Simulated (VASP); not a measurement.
**MnF2 with PBE + U: from relaxation to properties**

Aim: relax MnF2 with PBE + U, compute its properties on that cell and hold them against experiment. The steps: magnetic order: ferromagnetic, magnetic order: antiferromagnetic within the cell, magnetic order: antiferromagnetic, q = (0, 0, 1/2), magnetic order: antiferromagnetic, q = (1/2, 1/2, 1/2), magnetic order: antiferromagnetic, q = (1/2, 1/2, 0), the orders side by side, full relaxation (PBE + U), second relaxation, density, ELF and potential (PBE + U), band structure (PBE + U), total and projected DOS (PBE + U), vibrations at Γ (PBE + U), optical spectrum (PBE + U) and core-level energies (PBE + U). The start is a cell from a database of measured crystal structures.

Method: PBE, DFT+U (Mn d 5 eV), spin-polarised from a ferromagnetic start; plane waves and PAW (Mn_pv, F), in the first sound run; inputs show where later runs differ, in VASP 6.6.1.

The experiments to compare with:

For MnF2, tetragonal rutile type (bulk crystal), “SENJU: a new time-of-flight single-crystal neutron diffractometer at J-PARC” (2016, pmc:4762571) quotes earlier work: lattice constant a (a = b, quoted cell parameter) 4.874 Å [literature cell parameter quoted as background; measurement temperature not stated].

“Elastic and magnetic effects on the infrared phonon spectra of MnF2” (2009, arxiv:0910.3137) quotes from earlier work for MnF2, rutile, antiferromagnetic (literature value): Raman mode (Eg) 246.7 cm⁻¹ at 5 K [literature value from another sample]; Raman mode (A1g) 346.8 cm⁻¹ at 5 K [literature value from another sample]; infrared mode (Eu(1) TO) 158.5 cm⁻¹ at 300 K; infrared mode (Eu(2) TO) 255.1 cm⁻¹ at 300 K [weak mode, oscillator strength only 0.09]; infrared mode (A2u TO) 289.6 cm⁻¹ at 300 K; infrared mode (Eu(3) TO) 357.9 cm⁻¹ at 300 K.

This is a report of a sequence of runs, with most program output left out.

### Step 1. Starting point

It takes space group P4_2/mnm (No. 136, tetragonal). Conventional cell: a = 4.874 Å, b = 4.874 Å, c = 3.311 Å, α = 90.00°, β = 90.00°, γ = 90.00°. Nearest to Mn lie 6 F at 2.10 to 2.13 Å. F has 3 Mn at 2.10 to 2.13 Å nearest. Farther neighbours and most contacts between anions are not listed.

### Step 2. Magnetic order: ferromagnetic

The properties of a magnet depend on its order, so a few collinear patterns are compared first on the cell as listed, beginning with all moments parallel. PBE, the usual starting point, adds the gradient of the density. A Hubbard U penalises fractional filling of the localised shell, which semilocal functionals favour.

Input file INCAR:

```
SYSTEM = MnF2
PREC = Accurate
ENCUT = 520
EDIFF = 1E-06
NELM = 100
ISMEAR = 0
SIGMA = 0.05
LREAL = .FALSE.
ALGO = Normal
GGA = PE
NBANDS = 41
ISPIN = 2
MAGMOM = 4 4 0 0 0 0
LDAU = .TRUE.
LDAUTYPE = 2
LDAUL = 2 -1
LDAUU = 5 0
LDAUJ = 0 0
LDAUPRINT = 1
LASPH = .TRUE.
LMAXMIX = 4
LORBIT = 11
LWAVE = .FALSE.
LCHARG = .FALSE.
KPAR = 8
ISIF = 2
```

Input file POSCAR:

```
MnF2
1.0
    4.8738000000      0.0000000000      0.0000000000
    0.0000000000      4.8738000000      0.0000000000
    0.0000000000      0.0000000000      3.3107000000
Mn F
2 4
Direct
    0.0000000000      0.0000000000      0.0000000000
    0.5000000000      0.5000000000      0.5000000000
    0.3053000000      0.3053000000      0.0000000000
    0.1947000000      0.8053000000      0.5000000000
    0.6947000000      0.6947000000      0.0000000000
    0.8053000000      0.1947000000      0.5000000000
```

Input file KPOINTS:

```
Automatic mesh
0
Gamma
5 5 7
0 0 0
```

Potentials, in the order of the species: Mn_pv and F (PBE family, release 64).

Started as:

```sh
$ mpirun -np 8 vasp_std
```

Run time: 11 s. Hardware: 8 MPI ranks of AMD EPYC 9R45, shared host; peak memory 2.3 GiB.

The gap is read on the k-mesh alone, so it is an upper bound where the band edges lie off the mesh. At this level the cell is under a pressure of 5.1 GPa, so at these settings it is away from equilibrium.

This step gave:

| Quantity | Value |
| --- | --- |
| electronic steps | 16 |
| electrons | 54 |
| bands | 41 |
| irreducible k points | 24 |
| symmetry operations | 16 |
| free energy (TOTEN) | -37.49 eV |
| Fermi energy | 2.022 eV |
| pressure | 5.132 GPa |
| moment of the cell, from the last line of the log | 10 μB |
| metallic | no |
| valence top at k | 0, 0, 0 |
| conduction bottom at k | 0, 0, 0 |
| least direct gap at k | 0, 0, 0 |
| gap on the k-mesh | 2.753 eV |
| least direct gap on the k-mesh | 2.753 eV |

Spin moment in the PAW sphere by atom:

| atom | spin moment in the PAW sphere (μB) |
| --- | --- |
| Mn1 | 4.71 |
| Mn2 | 4.71 |
| F3 | 0.05 |
| F4 | 0.05 |
| F5 | 0.05 |
| F6 | 0.05 |

The run ends ferromagnetic with a largest moment of 4.71 μB, and the mesh shows a gap of 2.75 eV.

### Step 3. Magnetic order: antiferromagnetic within the cell

This step: PBE, DFT+U (Mn d 5 eV), spin-polarised from an antiferromagnetic start; plane waves and PAW (Mn_pv, F) (VASP 6.6.1).

Next, a pattern with opposite moments.

Edit INCAR of step 2 so:

```diff
@@ -10,5 +10,5 @@
 GGA = PE
-NBANDS = 41
+NBANDS = 36
 ISPIN = 2
-MAGMOM = 4 4 0 0 0 0
+MAGMOM = 4 -4 0 0 0 0
 LDAU = .TRUE.
```

POSCAR is that of step 2.

KPOINTS is that of step 2.

Started as:

```sh
$ mpirun -np 8 vasp_std
```

Run time: 9.8 s. Hardware: 8 MPI ranks; peak memory 2.2 GiB; 75 s of CPU time.

At this level the cell is under a pressure of 4.8 GPa, so at these settings it is away from equilibrium.

Numbers from this step:

| Item | Value |
| --- | --- |
| bands | 36 |
| free energy (TOTEN) | -37.52 eV |
| Fermi energy | 1.427 eV |
| pressure | 4.795 GPa |
| valence top at k | 0.2, 0.2, 0 |
| gap on the k-mesh | 3.861 eV |
| least direct gap on the k-mesh | 3.893 eV |

Spin moment in the PAW sphere by atom:

| atom | spin moment in the PAW sphere (μB) |
| --- | --- |
| Mn1 | 4.70 |
| Mn2 | -4.70 |
| F3 | -0.02 |
| F4 | 0.02 |
| F5 | -0.02 |
| F6 | 0.02 |

The energy lies -5.0 meV an atom from the first pattern. The run ends antiferromagnetic with a largest moment of 4.70 μB, and the mesh shows a gap of 3.86 eV.

### Step 4. Magnetic order: antiferromagnetic, q = (0, 0, 1/2)

System of this step: MnF2. It takes space group P4_2/mnm (No. 136, tetragonal). Conventional cell: a = 4.874 Å, b = 4.874 Å, c = 3.311 Å, α = 90.00°, β = 90.00°, γ = 90.00°. Nearest to Mn lie 6 F at 2.10 to 2.13 Å. Nearest to F lie 3 Mn at 2.10 to 2.13 Å. Farther neighbours and most contacts between anions are not listed.

Next, a pattern with opposite moments, which needs a doubled cell; q is given in the reciprocal vectors of the primitive cell.

Edit INCAR of step 3 so:

```diff
@@ -10,5 +10,5 @@
 GGA = PE
-NBANDS = 36
+NBANDS = 72
 ISPIN = 2
-MAGMOM = 4 -4 0 0 0 0
+MAGMOM = 4 -4 4 -4 0 0 0 0 0 0 0 0
 LDAU = .TRUE.
```

Input file POSCAR:

```
MnF2
1.0
    4.8738000000      0.0000000000      0.0000000000
    0.0000000000      4.8738000000      0.0000000000
    0.0000000000      0.0000000000      6.6214000000
Mn F
4 8
Direct
    0.0000000000      0.0000000000      0.0000000000
    0.0000000000      0.0000000000      0.5000000000
    0.5000000000      0.5000000000      0.2500000000
    0.5000000000      0.5000000000      0.7500000000
    0.3053000000      0.3053000000      0.0000000000
    0.3053000000      0.3053000000      0.5000000000
    0.1947000000      0.8053000000      0.2500000000
    0.1947000000      0.8053000000      0.7500000000
    0.6947000000      0.6947000000      0.0000000000
    0.6947000000      0.6947000000      0.5000000000
    0.8053000000      0.1947000000      0.2500000000
    0.8053000000      0.1947000000      0.7500000000
```

Input file KPOINTS:

```
Automatic mesh
0
Gamma
5 5 4
0 0 0
```

Started as:

```sh
$ mpirun -np 8 vasp_std
```

Run time: 37 s. Hardware: 8 MPI ranks; peak memory 3.7 GiB; 4.8 min of CPU time.

At this level the cell is under a pressure of 5.0 GPa, so at these settings it is away from equilibrium.

This step gave:

```yaml
electronic_steps: 17
electrons: 108
bands: 72
irreducible_k_points: 18
symmetry_operations: 8
free_energy_toten: -75.0088 eV
fermi_energy: 1.627 eV
pressure: 4.952 GPa
valence_top_at_k: 0.4, 0, 0
gap_on_the_k_mesh: 3.692 eV
least_direct_gap_on_the_k_mesh: 3.873 eV
```

Spin moment in the PAW sphere by atom:

| atom | spin moment in the PAW sphere (μB) |
| --- | --- |
| Mn1 | 4.70 |
| Mn2 | -4.70 |
| Mn3 | 4.70 |
| Mn4 | -4.70 |
| F5 | 0.02 |
| F6 | -0.02 |
| F7 | 0.02 |
| F8 | -0.02 |
| F9 | 0.02 |
| F10 | -0.02 |
| F11 | 0.02 |
| F12 | -0.02 |

The energy lies -2.7 meV an atom from the first pattern. The run ends antiferromagnetic with a largest moment of 4.70 μB, and the mesh shows a gap of 3.69 eV.

### Step 5. Magnetic order: antiferromagnetic, q = (1/2, 1/2, 1/2)

INCAR is that of step 4.

Input file POSCAR:

```
MnF2
1.0
   -4.8738000000      0.0000000000     -3.3107000000
    0.0000000000     -4.8738000000      3.3107000000
    0.0000000000      4.8738000000      3.3107000000
Mn F
4 8
Direct
    0.0000000000      0.0000000000      0.0000000000
    0.0000000000      0.5000000000      0.5000000000
    0.5000000000      0.7500000000      0.2500000000
    0.5000000000      0.2500000000      0.7500000000
    0.6947000000      0.6947000000      0.0000000000
    0.6947000000      0.1947000000      0.5000000000
    0.8053000000      0.7500000000      0.5553000000
    0.8053000000      0.2500000000      0.0553000000
    0.3053000000      0.3053000000      0.0000000000
    0.3053000000      0.8053000000      0.5000000000
    0.1947000000      0.7500000000      0.9447000000
    0.1947000000      0.2500000000      0.4447000000
```

Input file KPOINTS:

```
Automatic mesh
0
Gamma
5 5 5
0 0 0
```

Started as:

```sh
$ mpirun -np 8 vasp_std
```

Elapsed: 56 s, on 8 MPI ranks; peak memory 4.5 GiB; 7.3 min of CPU time.

Numbers from this step:

| Quantity | Value |
| --- | --- |
| free energy (TOTEN) | -75.0079 eV |
| Fermi energy | 1.625 eV |
| pressure | 4.959 GPa |
| valence top at k | 0.2, 0.2, 0 |
| gap on the k-mesh | 3.665 eV |
| least direct gap on the k-mesh | 3.729 eV |

The energy lies -2.6 meV an atom from the first pattern. The run ends antiferromagnetic with a largest moment of 4.70 μB, and the mesh shows a gap of 3.66 eV.

### Step 6. Magnetic order: antiferromagnetic, q = (1/2, 1/2, 0)

INCAR is that of step 5.

Input file POSCAR:

```
MnF2
1.0
    9.7476000000      0.0000000000      0.0000000000
    4.8738000000      4.8738000000      0.0000000000
    0.0000000000      0.0000000000      3.3107000000
Mn F
4 8
Direct
    0.0000000000      0.0000000000      0.0000000000
    0.5000000000      0.0000000000      0.0000000000
    0.0000000000      0.5000000000      0.5000000000
    0.5000000000      0.5000000000      0.5000000000
    0.0000000000      0.3053000000      0.0000000000
    0.5000000000      0.3053000000      0.0000000000
    0.6947000000      0.8053000000      0.5000000000
    0.1947000000      0.8053000000      0.5000000000
    0.0000000000      0.6947000000      0.0000000000
    0.5000000000      0.6947000000      0.0000000000
    0.3053000000      0.1947000000      0.5000000000
    0.8053000000      0.1947000000      0.5000000000
```

Input file KPOINTS:

```
Automatic mesh
0
Gamma
5 5 7
0 0 0
```

Started as:

```sh
$ mpirun -np 8 vasp_std
```

Elapsed: 88 s, on 8 MPI ranks; peak memory 6 GiB.

This step gave:

* irreducible k points: 36
* free energy (TOTEN): -75.0078 eV
* Fermi energy: 1.681 eV
* pressure: 4.971 GPa
* valence top at k: 0.4, 0.4, 0.4286
* gap on the k-mesh: 3.526 eV
* least direct gap on the k-mesh: 3.710 eV

Spin moment in the PAW sphere by atom:

| atom | spin moment in the PAW sphere (μB) |
| --- | --- |
| Mn1 | 4.70 |
| Mn2 | -4.70 |
| Mn3 | 4.70 |
| Mn4 | -4.70 |
| F5 | 0.05 |
| F6 | -0.05 |
| F7 | -0.02 |
| F8 | 0.02 |
| F9 | 0.05 |
| F10 | -0.05 |
| F11 | -0.02 |
| F12 | 0.02 |

The energy lies -2.6 meV an atom from the first pattern. The run ends antiferromagnetic with a largest moment of 4.70 μB, and the mesh shows a gap of 3.53 eV.

### Step 7. The orders side by side

This step: collinear orders at PBE, DFT+U (Mn d 5 eV); plane waves and PAW (VASP 6.6.1).

No new run; the numbers come from the runs before.

Patterns, by row:

| start | atoms | energy less that of the first (meV/atom) | largest site moment (μB) | end state |
| --- | --- | --- | --- | --- |
| ferromagnetic | 6 | 0 | 4.71 | ferromagnetic |
| antiferromagnetic within the cell | 6 | -5 | 4.7 | antiferromagnetic |
| antiferromagnetic, q = (0, 0, 1/2) | 12 | -2.7 | 4.7 | antiferromagnetic |
| antiferromagnetic, q = (1/2, 1/2, 1/2) | 12 | -2.6 | 4.7 | antiferromagnetic |
| antiferromagnetic, q = (1/2, 1/2, 0) | 12 | -2.6 | 4.7 | antiferromagnetic |

The session goes on in the lowest magnetic state found: antiferromagnetic. The next one lies 2.3 meV an atom higher. Differences this small don't decide the order on unrelaxed cells.

### Step 8. Full relaxation (PBE + U)

This step: PBE, DFT+U (Mn d 5 eV), spin-polarised from an antiferromagnetic start; plane waves and PAW (Mn_pv, F) (VASP 6.6.1).

System of this step: MnF2. Symmetry: P4_2/mnm, No. 136, tetragonal system. Conventional cell: a = 4.874 Å, b = 4.874 Å, c = 3.311 Å, α = 90.00°, β = 90.00°, γ = 90.00°. Mn has 6 F at 2.10 to 2.13 Å nearest. F has 3 Mn at 2.10 to 2.13 Å nearest. Farther neighbours and most contacts between anions are not listed.

Properties are meant for the cell that this level of theory prefers, so cell and atoms are relaxed first (ISIF = 3) until forces and stress are small; EDIFFG sets the threshold.

Edit INCAR of step 6 so:

```diff
@@ -10,5 +10,5 @@
 GGA = PE
-NBANDS = 72
+NBANDS = 36
 ISPIN = 2
-MAGMOM = 4 -4 4 -4 0 0 0 0 0 0 0 0
+MAGMOM = 4.7 -4.7 -0.02 0.02 -0.02 0.02
 LDAU = .TRUE.
@@ -25,2 +25,5 @@
 KPAR = 8
-ISIF = 2
+IBRION = 2
+NSW = 60
+ISIF = 3
+EDIFFG = -0.01
```

Input file POSCAR:

```
MnF2
1.0
    4.8738000000      0.0000000000      0.0000000000
    0.0000000000      4.8738000000      0.0000000000
    0.0000000000      0.0000000000      3.3107000000
Mn F
2 4
Direct
    0.0000000000      0.0000000000      0.0000000000
    0.5000000000      0.5000000000      0.5000000000
    0.3053000000      0.3053000000      0.0000000000
    0.1947000000      0.8053000000      0.5000000000
    0.6947000000      0.6947000000      0.0000000000
    0.8053000000      0.1947000000      0.5000000000
```

KPOINTS is that of step 6.

Started as:

```sh
$ mpirun -np 8 vasp_std
```

Wall time 47 s (8 MPI ranks); peak memory 2.3 GiB; 6.1 min of CPU time.

The magnetic order is the lowest of the few collinear ones that converged above; longer or canted patterns were not tried. The run keeps the 16 symmetry operations of its start, so it cannot find a distortion of lower symmetry.

Step by step:

| step | energy less that of the first step (eV) | largest force (eV/Å) | pressure (GPa) | volume (Å³) |
| --- | --- | --- | --- | --- |
| 1 | 0.0000 | 0.0707 | 4.80 | 78.64 |
| 2 | -0.0529 | 0.0268 | -0.92 | 83.20 |
| 3 | -0.0550 | 0.0118 | 0.09 | 82.39 |
| 4 | -0.0550 | 0.0134 | -0.02 | 82.46 |
| 5 | -0.0556 | 0.0043 | -0.05 | 82.51 |
| 6 | -0.0559 | 0.0047 | -0.07 | 82.56 |
| 7 | -0.0558 | 0.0222 | -0.08 | 82.65 |
| 8 | -0.0559 | 0.0115 | -0.03 | 82.59 |
| 9 | -0.0560 | 0.0070 | -0.01 | 82.55 |

| conventional cell, symmetrised | before | after | change |
| --- | --- | --- | --- |
| a (Å) | 4.874 | 4.963 | +1.8 % |
| b (Å) | 4.874 | 4.963 | +1.8 % |
| c (Å) | 3.311 | 3.351 | +1.2 % |
| volume (Å³/atom) | 13.11 | 13.76 | +5.0 % |

The relaxed structure:

```xyz
6
Lattice="4.9632 0.0000 0.0000 0.0000 4.9632 0.0000 0.0000 0.0000 3.3511" Properties=species:S:1:pos:R:3 pbc="T T T"
Mn    0.0000    0.0000    0.0000
Mn    2.4816    2.4816    1.6755
F     1.5138    1.5138    0.0000
F     0.9678    3.9954    1.6755
F     3.4494    3.4494    0.0000
F     3.9954    0.9678    1.6755
```

This step gave:

* electrons: 54
* bands: 36
* irreducible k points: 24
* symmetry operations: 16
* free energy (TOTEN): -37.57 eV
* Fermi energy: 0.8909 eV
* pressure: -0.01283 GPa
* valence top at k: 0.2, 0.2, 0
* SCF cycles over all ionic steps: 70
* gap on the k-mesh: 3.866 eV
* least direct gap on the k-mesh: 3.894 eV

Spin moment in the PAW sphere by atom:

| atom | spin moment in the PAW sphere (μB) |
| --- | --- |
| Mn1 | 4.70 |
| Mn2 | -4.70 |
| F3 | -0.01 |
| F4 | 0.01 |
| F5 | -0.01 |
| F6 | 0.01 |

It ends with a largest force of 0.007 eV/Å and a pressure of -0.01 GPa.

### Step 9. Second relaxation

A relaxation keeps the plane waves of the cell it began with, so it is repeated from the new cell, on a basis made for it.

INCAR is that of step 8.

Input file POSCAR:

```
MnF2
1.0
    4.9631512457      0.0000000000      0.0000000000
    0.0000000000      4.9631512457      0.0000000000
    0.0000000000      0.0000000000      3.3510814056
Mn F
2 4
Direct
    0.0000000000      0.0000000000      0.0000000000
    0.5000000000      0.5000000000      0.5000000000
    0.3050078831      0.3050078831      0.0000000000
    0.1949921169      0.8050078831      0.5000000000
    0.6949921169      0.6949921169      0.0000000000
    0.8050078831      0.1949921169      0.5000000000
```

KPOINTS is that of step 8.

Started as:

```sh
$ mpirun -np 8 vasp_std
```

Run time: 17 s. Hardware: 8 MPI ranks; peak memory 2.5 GiB.

Little changed from the start: no atom moved by 0.005 Å and no cell edge by 0.1 %.

Numbers from this step:

| Quantity | Value |
| --- | --- |
| free energy (TOTEN) | -37.58 eV |
| Fermi energy | 0.8629 eV |
| pressure | -0.01878 GPa |
| SCF cycles over all ionic steps | 23 |
| gap on the k-mesh | 3.867 eV |
| least direct gap on the k-mesh | 3.895 eV |

It ends with a largest force of 0.002 eV/Å and a pressure of -0.02 GPa.

(Part 1 of 3 ends here.)

[Lines on the potential files, build, host, timing and source positions are cut from VASP's logs without a mark.]

[Logs are printed without paths, hosts, clocks, repeated set-up lines and the standing remarks that a program may print on its own settings, such as how far it seeks lower states.]

[Hosts, paths, dates, database ids (printed as entryN), source tags and the programs' standing remarks are cut or masked in the printed files.]

[A measured line is paired with the nearest computed mode of its activity, which favours agreement.]

[In band tables of VASP the shares of atoms and orbitals are scaled to a sum of 1 inside the atoms' spheres.]
